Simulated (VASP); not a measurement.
# Li2MoO3 (P1) in VASP: a series of runs, part 2 of 2

VASP 6.6.1. Earlier steps stand in the parts before.

### 3 Single point, r2SCAN+D3(BJ)

Contents of POSCAR:

```
Li2MoO3
1.0
    4.9312110000      0.0000000000      0.0000000000
    2.2517130000      4.3925060000      0.0000000000
    1.6803320000     -0.0605880000      4.9329950000
Li Mo O
4 2 6
Direct
    0.7537773419      0.9201260860      1.0325370287
    0.0378140016      0.2346694912     -0.0299209709
    0.3230552253      0.5459556857     -0.0080275776
    0.0104785970      0.5574313869      0.4542270973
    0.3689159305      0.8339900339      0.4886483769
    0.6331099152      0.1377040889      0.5341987981
    0.8021793217      0.2298938195      0.7841483723
    0.0482223316      0.8950878074      0.2340160491
    0.2212594723      0.4344134301      0.7272660929
    0.4298133058      0.1646615377      0.2554431942
    0.6269694325      0.8044420353      0.7594980331
    0.6992912912      0.5391842826      0.2173730158
```

Contents of INCAR.step1:

```
PREC = Accurate ; ENCUT = 520
ISMEAR = -1 ; SIGMA = 0.36
LREAL = F ; LASPH = T
NELM = 80 ; NBANDS = 50
GGA = PE ; ALGO = Normal
EDIFF = 1E-4 ; LWAVE = T
LCHARG = F
```

Contents of INCAR.step2:

```
PREC = Accurate ; ENCUT = 520
EDIFF = 1E-6 ; ISMEAR = -1
SIGMA = 0.36 ; LREAL = F
LASPH = T ; NELM = 80
ALGO = Normal ; ISIF = 2
LWAVE = F ; LCHARG = F
METAGGA = R2SCAN ; LMIXTAU = T
IVDW = 12 ; VDW_S6 = 1.0
VDW_S8 = 0.78981345 ; VDW_A1 = 0.49484001
VDW_A2 = 5.73083694 ; NBANDS = 50
ISTART = 1
```

Contents of KPOINTS:

```
Automatic mesh
0
Gamma
  3 2 2
```

Potentials or basis: VASP PAW PBE potentials, release 64 (Li_sv, Mo_sv, O).

The run is started by

```
cat potpaw_PBE.64/Li_sv/POTCAR potpaw_PBE.64/Mo_sv/POTCAR potpaw_PBE.64/O/POTCAR > POTCAR
cp INCAR.step1 INCAR
mpirun -np 1 vasp_std > vasp.out
cp INCAR.step2 INCAR
mpirun -np 1 vasp_std > vasp.out
```

OUTCAR:

```text
PREC = Accurate
   ENCUT = 520
   EDIFF = 1E-6
   ISMEAR = -1
   LREAL = F
   LASPH = T
   NELM = 80
   ISIF = 2
   METAGGA = R2SCAN
   IVDW = 12
   ISTART = 1
 IVDW          = 12

 ion  position               nearest neighbor table
   1  0.754  0.920  0.033-  10 1.67   7 1.91  11 1.97   8 2.00  12 2.08   2 2.46   3 2.52   5 2.64
                             6 2.74   6 2.81
   2  0.038  0.235  0.970-   7 1.75   9 1.77  12 1.89   8 2.01   1 2.46   3 2.54   5 2.94   6 2.95

   3  0.323  0.546  0.992-   9 1.83   8 1.94  10 2.14   7 2.15   4 2.40   1 2.52   2 2.54   5 2.80
                             6 2.87
   4  0.010  0.557  0.454-   9 1.90   8 1.94  11 2.02  10 2.15   3 2.40   6 2.61   5 2.74   5 2.77
                             6 2.95
   5  0.369  0.834  0.489-  12 1.92  10 1.98  11 2.14   8 2.27   9 2.45   6 2.47   1 2.64   7 2.66
                             4 2.74   4 2.77   3 2.80   2 2.94   6 3.08   6 3.17
   6  0.633  0.138  0.534-  11 1.89   9 1.91   7 1.95  10 1.97   8 2.07   5 2.47  12 2.47   4 2.61
                             1 2.74   1 2.81   3 2.87   4 2.95   2 2.95   5 3.08   5 3.17
   7  0.802  0.230  0.784-   2 1.75   1 1.91   6 1.95   3 2.15   5 2.66
   8  0.048  0.895  0.234-   4 1.94   3 1.94   1 2.00   2 2.01   6 2.07   5 2.27
   9  0.221  0.434  0.727-   2 1.77   3 1.83   4 1.90   6 1.91   5 2.45
  10  0.430  0.165  0.255-   1 1.67   6 1.97   5 1.98   3 2.14   4 2.15
  11  0.627  0.804  0.759-   6 1.89   1 1.97   4 2.02   5 2.14
  12  0.699  0.539  0.217-   2 1.89   5 1.92   1 2.08   6 2.47

  Warning from LATTYP: Got some problem with cell dimensions!
  Tried to take original basis but could not verify dimensions!
  LATTYP: Found a triclinic cell.
 ALAT       =     5.1452714692
 B/A-ratio  =     1.7094183179
 C/A-ratio  =     1.1482693418
 COS(alpha) =     0.0165191063
 COS(beta)  =     0.2777910468
 COS(gamma) =     0.8780160423

  Lattice vectors:

 A1 = (   2.6794980000,  -4.3925060000,   0.0000000000)
 A2 = (   0.4277850000,  -8.7850120000,   0.0000000000)
 A3 = (   3.2508790000,   0.0605880000,  -4.9329950000)

Analysis of symmetry for initial positions (statically):
[... 160 lines left out ...]
  energy-cutoff  :      520.00
  volume of cell :      106.85
 maximum number of plane-waves:      2886
 NGX is ok and might be reduce to    40
   NGX = 19   NGY = 19   NGZ = 19

 number of electron      76.0000001 magnetization

 Free energy of the ion-electron system (eV)
  ---------------------------------------------------
  ext. energy  EPLUGINS =         0.00000000
  ---------------------------------------------------
  free energy    TOTEN  =      -120.47986310 eV

  energy without entropy =     -119.36713407  energy(sigma->0) =     -119.92349859

 E-fermi :   6.7307     XC(G=0): -12.1172

 val. band max:        6.5778584318   @ k =   0.3333   0.0000   0.0000
 cond. band min:       6.8251935211   @ k =   0.3333   0.5000   0.5000
 fundamental gap:      0.2473350893
 Fermi energy:         6.7307107343

 k-point     1 :       0.0000    0.0000    0.0000
  band No.  band energies     occupation
      1     -57.8952      2.00000
      2     -57.3074      2.00000
      3     -40.2439      2.00000
      4     -40.0316      2.00000
      5     -39.4795      2.00000
      6     -39.1975      2.00000
[... 413 lines left out ...]
     49      15.0616      0.00000
     50      15.4462      0.00000

------------------------ aborting loop because EDIFF is reached ----------------------------------------

 Edisp (eV)   -1.51611

 E8    (eV) :    -0.4596

  FORCE on cell =-STRESS in cart. coord.  units (eV):
  Direction    XX          YY          ZZ          XY          YZ          ZX
  --------------------------------------------------------------------------------------
  -------------------------------------------------------------------------------------
  Total       3.58720     4.01865     1.73797     0.70911     1.08179    -0.23811
  in kB      53.78848    60.25787    26.06006    10.63273    16.22101    -3.57029
  external pressure =       46.70 kB  Pullay stress =        0.00 kB

 VOLUME and BASIS-vectors are now :
 -----------------------------------------------------------------------------
  energy-cutoff  :      520.00
  volume of cell :      106.85
      direct lattice vectors                 reciprocal lattice vectors
     4.931211000  0.000000000  0.000000000     0.202789943 -0.103955408 -0.070353382
     2.251713000  4.392506000  0.000000000     0.000000000  0.227660474  0.002796170
     1.680332000 -0.060588000  4.932995000     0.000000000  0.000000000  0.202716605

 POSITION                                       TOTAL-FORCE (eV/Angst)
 -----------------------------------------------------------------------------------
      5.84357      4.03969      0.16050         0.344658     -1.330245     -1.496861
      2.34493      0.97201      4.78540         0.027436     -0.028562      1.142155
      4.48923      2.33801      4.89339         1.513054     -0.437663      0.392536
      2.07010      2.42100      2.24070        -0.569008     -1.193175      0.324524
      4.51820      3.63370      2.41050        -1.431719     -0.272456     -1.123310
      4.32970      0.57250      2.63520         1.355514      0.750767     -0.902210
      5.79100      0.96230      3.86820        -0.035334     -1.916586     -2.164547
      2.64650      3.91750      1.15440         0.271467     -0.407648      1.468575
      3.29130      1.86410      3.58760         1.797773      2.242914     -0.913228
      2.91950      0.70780      1.26010        -2.175804      1.670534      1.150166
      6.17930      3.48750      3.74660        -1.684912      0.396492     -0.875154
      5.02770      2.35520      1.07230         0.586875      0.525628      2.997353
 -----------------------------------------------------------------------------------
    total drift:                                0.016815     -0.049941     -0.086455

  FREE ENERGIE OF THE ION-ELECTRON SYSTEM (eV)
  ---------------------------------------------------
  free  energy   TOTEN  =      -121.9959713860 eV

  energy  without entropy=     -120.8832423525  energy(sigma->0) =     -121.43960687
```

OSZICAR.step1:

```text
N       E                     dE             d eps       ncg     rms          rms(c)
DAV:   1     0.780179988592E+03    0.78018E+03   -0.42897E+04   800   0.167E+03
DAV:   2    -0.357764380641E+02   -0.81596E+03   -0.77582E+03   898   0.473E+02
DAV:   3    -0.937043795629E+02   -0.57928E+02   -0.57214E+02  1064   0.120E+02
DAV:   4    -0.983263738812E+02   -0.46220E+01   -0.45970E+01  1248   0.262E+01
DAV:   5    -0.985722545518E+02   -0.24588E+00   -0.24584E+00  1072   0.479E+00    0.550E+01
DAV:   6    -0.824300754716E+02    0.16142E+02   -0.86850E+01   826   0.488E+01    0.154E+01
DAV:   7    -0.812288374962E+02    0.12012E+01   -0.21074E+01   842   0.272E+01    0.165E+01
DAV:   8    -0.805480558420E+02    0.68078E+00   -0.44136E+00   886   0.986E+00    0.989E+00
DAV:   9    -0.802534858600E+02    0.29457E+00   -0.15259E+00   856   0.793E+00    0.189E+00
DAV:  10    -0.802074990394E+02    0.45987E-01   -0.19956E-01   936   0.258E+00    0.105E+00
DAV:  11    -0.802009832740E+02    0.65158E-02   -0.42704E-02   944   0.112E+00    0.294E-01
DAV:  12    -0.802013856171E+02   -0.40234E-03   -0.36998E-03  1120   0.367E-01    0.170E-01
DAV:  13    -0.802016293419E+02   -0.24372E-03   -0.92377E-04   896   0.157E-01    0.601E-02
DAV:  14    -0.802016485928E+02   -0.19251E-04   -0.13862E-04   576   0.793E-02
   1 F= -.80201649E+02 E0= -.79609692E+02  d E =-.118391E+01
```

Run time: 7.4 min. Hardware: 1 thread of AMD EPYC 7R13 (Zen 3), shared host; peak memory 0.24 GiB.

Results:

```
Free energy                : -121.9960 eV
Largest force              : 3.099 eV/Å
Band gap on the k mesh     : zero (band 38 reaches 6.99 eV, above the bottom of band 39 at 6.83 eV)
Dispersion energy per atom : -0.126 eV
```

Forces on the atoms (eV/Å):
```
Li   0.345 -1.330 -1.497
Li   0.027 -0.029  1.142
Li   1.513 -0.438  0.393
Li  -0.569 -1.193  0.325
Mo  -1.432 -0.272 -1.123
Mo   1.356  0.751 -0.902
O   -0.035 -1.917 -2.165
O    0.271 -0.408  1.469
O    1.798  2.243 -0.913
O   -2.176  1.671  1.150
O   -1.685  0.396 -0.875
O    0.587  0.526  2.997
```

Caveat: the k points lie up to 0.72 Å⁻¹ apart; the cutoff is under 1.25 times the usual one of these potentials, so pressure, stress and relaxed cells hold a basis-set (Pulay) error; the PAW data sets were made with another functional, which shifts forces and pressure a little; pairwise dispersion overbinds metals, which lowers pressure and volume.
